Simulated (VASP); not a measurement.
# NaLi3 (P1) in VASP: single point with PBEsol

Aim: the single point of NaLi3 with PBEsol.

Everything below comes from runs of VASP 6.6.1. Logs are shortened: lines on timing, memory, paths and dates and some standing lists are left out, and cuts for length are marked.

**1. The cell of the first run**

The typed cell holds 4 atoms: a = 5.735 Å, b = 5.713 Å, c = 5.815 Å, α = 132.25°, β = 132.46°, γ = 69.31°.

**2. Single point, PBEsol (atoms moved at random and the cell strained at random)**

INCAR reads:

```
PREC     = Accurate       # precision mode
ENCUT    = 520            # plane-wave cutoff, eV
EDIFF    = 1E-7           # SCF threshold, eV
ISMEAR   = 0              # smearing method
SIGMA    = 0.1            # smearing width, eV
LREAL    = F              # projectors in reciprocal space
LASPH    = T              # aspherical terms in the spheres
NELM     = 60             # most SCF steps
ALGO     = Fast           # electronic algorithm
ISIF     = 2              # what is computed and relaxed
LWAVE    = F              # write WAVECAR
LCHARG   = T              # write CHGCAR
GGA      = PS             # functional
LELF     = T              # ELF
LVHAR    = T            
NBANDS   = 16             # bands
```

KPOINTS reads:

```
Automatic mesh
0
Gamma
  8 8 8
```

POSCAR reads:

```
NaLi3
1.0
   -2.3378370844      2.2787008398      4.7152648286
    2.2702086476     -2.3188798876      4.7015888323
    2.3959178279      2.3769606311     -4.7352830706
Na Li
1 3
Direct
    0.0138343082      0.0397980285      0.0109643008
    0.7543897526      0.2388254773      0.4940605685
    0.2431318247      0.7430202828      0.4725534405
    0.4810008269      0.4760577843     -0.0418229266
```

Potentials or basis: VASP PAW PBE potentials, release 64 (Na_pv, Li_sv).

Run with:

```bash
$ cat potpaw_PBE.64/Na_pv/POTCAR potpaw_PBE.64/Li_sv/POTCAR > POTCAR
$ mpirun -np 1 vasp_std > vasp.out
```

OUTCAR:

```text
PREC = Accurate
   ENCUT = 520
   EDIFF = 1E-7
   ISMEAR = 0
   LREAL = F
   LASPH = T
   NELM = 60
   ISIF = 2
   GGA = PS

 ion  position               nearest neighbor table
   1  0.014  0.040  0.011-
   2  0.754  0.239  0.494-
   3  0.243  0.743  0.473-
   4  0.481  0.476  0.958-

  LATTYP: Found a triclinic cell.
 ALAT       =     4.6560667773
 B/A-ratio  =     1.3980425493
 C/A-ratio  =     1.2300091419
 COS(alpha) =     0.0021111779
 COS(beta)  =     0.4095498368
 COS(gamma) =     0.6973998086

  Lattice vectors:

 A1 = (   0.0580807435,   4.6556614709,  -0.0200182420)
 A2 = (  -4.6080457320,   4.5975807274,   0.0136759963)
 A3 = (   2.3282893911,   2.3367815833,   4.6815705903)

Analysis of symmetry for initial positions (statically):
=====================================================================
 Subroutine PRICEL returns:
 Original cell was already a primitive cell.

 Routine SETGRP: Setting up the symmetry group for a
 triclinic supercell.

 Subroutine GETGRP returns: Found  1 space group operations
 (whereof  1 operations were pure point group operations)
 out of a pool of  2 trial point group operations.

The static configuration has the point symmetry C_1 .

Analysis of symmetry for dynamics (positions and initial velocities):
=====================================================================
 Subroutine PRICEL returns:
 Original cell was already a primitive cell.

 Routine SETGRP: Setting up the symmetry group for a
 triclinic supercell.

 Subroutine GETGRP returns: Found  1 space group operations
 (whereof  1 operations were pure point group operations)
 out of a pool of  2 trial point group operations.

The dynamic configuration has the point symmetry C_1 .

 Subroutine INISYM returns: Found  1 space group operations
 (whereof  1 operations are pure point group operations),
 and found     1 'primitive' translations

----------------------------------------------------------------------------------------

                                     Primitive cell
[... 90 lines left out ...]
   LNONCOLLINEAR =      F non collinear calculations
   LSORBIT =      F    spin-orbit coupling
   LASPH  =      T    aspherical Exc in radial PAW
   ENCUT  =  520.0 eV  38.22 Ry    6.18 a.u.  10.66 10.62 10.81*2*pi/ulx,y,z
   NELM   =     60;   NELMIN=  2; NELMDL= -5     # of ELM steps
   EDIFF  = 0.1E-06   stopping-criterion for ELM
   LREAL  =      F    real-space projection
   EDIFFG = 0.1E-05   stopping-criterion for IOM
   NSW    =      0    number of steps for IOM
   IBRION =     -1    ionic relax: 0-MD 1-quasi-New 2-CG
   NFREE  =      0    steps in history (QN), initial steepest desc. (CG)
   ISIF   =      2    stress and relaxation
   ISYM   =      2    0-nonsym 1-usesym 2-fastsym
   POTIM  = 0.5000    time-step for ionic-motion
   TEBEG  =    0.0;   TEEND  =   0.0 temperature during run
   PSTRESS=    0.0 pullay stress
   NELECT =      16.0000    total number of electrons
   NUPDOWN=      -1.0000    fix difference up-down
   EMIN   =  10.00;   EMAX   =-10.00  energy-range for DOS
   EFERMI =   0.00;   METHOD = LEGACY
   ISMEAR =     0;   SIGMA  =   0.10  broadening in eV -4-tet -1-fermi 0-gaus
   EFERMI_NEDOS =   21; number of points for ismear=-14 and -15
   IALGO  =     68    algorithm
   IMIX   =      4    mixing-type and parameters
     AMIX     =   0.40;   BMIX     =  1.00
     AMIX_MAG =   1.60;   BMIX_MAG =  1.00
  volume/ion in A,a.u.               =      25.57       172.53
  Fermi-wavevector in a.u.,A,eV,Ry     =   0.882151  1.667023 10.587916  0.778190
  Thomas-Fermi vector in A             =   2.002743
   LORBIT       =      0    0 simple, 1 ext, 2 COOP (PROOUT), +10 PAW based schemes
   GGA     = PS    functional components
   LHFCALC =     F    Hartree Fock is set to
   AEXX    =    0.0000 exact exchange contribution
   IVDW    =     0    specifies the selected vdW correction
   LEPSILON=     F    determine dielectric tensor
   LRPA    =     F    only Hartree local field effects (RPA)
 non-spin polarized calculation
 RMM-DIIS sequential band-by-band and
 Gauss-broadening in eV      SIGMA  =   0.10
  energy-cutoff  :      520.00
  volume of cell :      102.26
 maximum number of plane-waves:      2773
 NGX is ok and might be reduce to    48
   NGX = 21   NGY = 21   NGZ = 21

 number of electron      16.0000002 magnetization

 Free energy of the ion-electron system (eV)
  ---------------------------------------------------
  ext. energy  EPLUGINS =         0.00000000
  ---------------------------------------------------
  free energy    TOTEN  =        -7.08155749 eV

  energy without entropy =       -7.07387166  energy(sigma->0) =       -7.07771457

 E-fermi :   0.4214     XC(G=0):  -6.7502

 val. band max:        0.3944945058   @ k =  -0.1250   0.5000   0.1250
 cond. band min:       0.4307427264   @ k =   0.5000  -0.1250   0.1250
 fundamental gap:      0.0362482206
 Fermi energy:         0.4213849700

 k-point     1 :       0.0000    0.0000    0.0000
  band No.  band energies     occupation
      1     -45.9889      2.00000
      2     -45.9819      2.00000
      3     -45.9803      2.00000
      4     -23.8644      2.00000
      5     -23.8611      2.00000
      6     -23.8560      2.00000
[... 433 lines left out ...]
      3     -45.9817      2.00000
      4     -23.8655      2.00000
      5     -23.8621      2.00000
      6     -23.8561      2.00000
[... 8 lines left out ...]
     15       7.3644      0.00000
     16       8.4499      0.00000

 [... further k-points ...]

------------------------ aborting loop because EDIFF is reached ----------------------------------------

  FORCE on cell =-STRESS in cart. coord.  units (eV):
  Direction    XX          YY          ZZ          XY          YZ          ZX
  --------------------------------------------------------------------------------------
  -------------------------------------------------------------------------------------
  Total       -0.3792311     -0.2946705     -0.3171096     -0.1755474      0.0199320      0.1427971
  in kB       -5.9415320     -4.6166944     -4.9682548     -2.7503563      0.3122814      2.2372465
  external PRESSURE =      -5.1754937 kB  Pullay stress =       0.0000000 kB

 VOLUME and BASIS-vectors are now :
 -----------------------------------------------------------------------------
  energy-cutoff  :      520.00
  volume of cell :      102.26
      direct lattice vectors                 reciprocal lattice vectors
    -2.337837084  2.278700840  4.715264829    -0.001906261  0.215276524  0.107097415
     2.270208648 -2.318879888  4.701588832     0.215116067 -0.002220431  0.107727993
     2.395917828  2.376960631 -4.735283071     0.211687192  0.212161819  0.002425495

 POSITION                                       TOTAL-FORCE (eV/Angst)
 -----------------------------------------------------------------------------------
      0.08428     -0.03470      0.20043        -0.221502     -0.008725     -0.208127
     -0.03773      2.33958      2.34049         0.000164     -0.085728      0.124306
      2.25061     -0.04571      2.40213         0.059852      0.038267      0.077314
      2.25196      2.26969     -0.03097         0.161486      0.056185      0.006507
 -----------------------------------------------------------------------------------
    total drift:                                0.000299     -0.000576      0.000112

  FREE ENERGIE OF THE ION-ELECTRON SYSTEM (eV)
  ---------------------------------------------------
  free  energy   TOTEN  =        -7.0815574899 eV

  energy  without entropy=       -7.0738716588  energy(sigma->0) =       -7.07771457
```

OSZICAR:

```text
N       E                     dE             d eps       ncg     rms          rms(c)
DAV:   1     0.834057433920E+02    0.83406E+02   -0.68472E+03  8352   0.985E+02
DAV:   2     0.591347991225E+01   -0.77492E+02   -0.75093E+02  9064   0.258E+02
DAV:   3    -0.653364821485E+01   -0.12447E+02   -0.12229E+02 16112   0.580E+01
[... 21 lines left out ...]
RMM:  25    -0.708155823286E+01   -0.48508E-08   -0.29842E-06 13145   0.837E-03    0.635E-03
RMM:  26    -0.708155804865E+01    0.18422E-06   -0.19149E-06 13223   0.751E-03    0.485E-03
RMM:  27    -0.708155794926E+01    0.99391E-07   -0.15887E-06 13174   0.672E-03    0.404E-03
RMM:  28    -0.708155757093E+01    0.37833E-06   -0.14518E-06 13180   0.642E-03    0.175E-03
RMM:  29    -0.708155748994E+01    0.80982E-07   -0.85184E-07 12789   0.544E-03
   1 F= -.70815575E+01 E0= -.70777146E+01  d E =-.768583E-02
```

Run time: 19 min. Hardware: 1 thread of Intel Xeon 6975P-C (Granite Rapids), shared host; peak memory 0.53 GiB.

What came out:

- Free energy: -7.0816 eV
- Largest force: 0.304 eV/Å
- Band gap on the k mesh: zero (bands 8 and 9 overlap by 2.51 eV)

Forces on the atoms (eV/Å):
```
Na  -0.222 -0.009 -0.208
Li   0.000 -0.086  0.124
Li   0.060  0.038  0.077
Li   0.161  0.056  0.007
```

Levels at points of the mesh, in eV from the Fermi level:
```csv
k point,band 6,band 7,band 8,band 9,band 10,band 11
"(0.00, 0.00, 0.00)",-24.28,-3.46,1.40,2.76,2.85,3.36
"(0.50, 0.00, 0.00)",-24.28,-1.72,-1.52,0.92,1.30,3.10
"(0.00, 0.50, 0.00)",-24.28,-1.72,-1.51,0.79,1.39,3.23
"(0.50, 0.50, 0.00)",-24.28,-0.64,-0.34,0.01,0.20,1.84
"(0.00, 0.00, 0.50)",-24.28,-0.76,-0.48,0.13,0.31,2.06
"(0.50, 0.00, 0.50)",-24.28,-1.76,-1.56,0.88,1.52,3.24
"(0.00, 0.50, 0.50)",-24.28,-1.73,-1.55,0.90,1.44,3.25
"(0.50, 0.50, 0.50)",-24.28,-2.13,-1.91,1.52,1.57,3.55
```

Caveat: the cell differs from its parent crystal (atoms moved at random and the cell strained at random); the cutoff is under 1.25 times the usual one of these potentials, so pressure, stress and relaxed cells hold a basis-set (Pulay) error; the PAW data sets were made with another functional, which shifts forces and pressure a little.
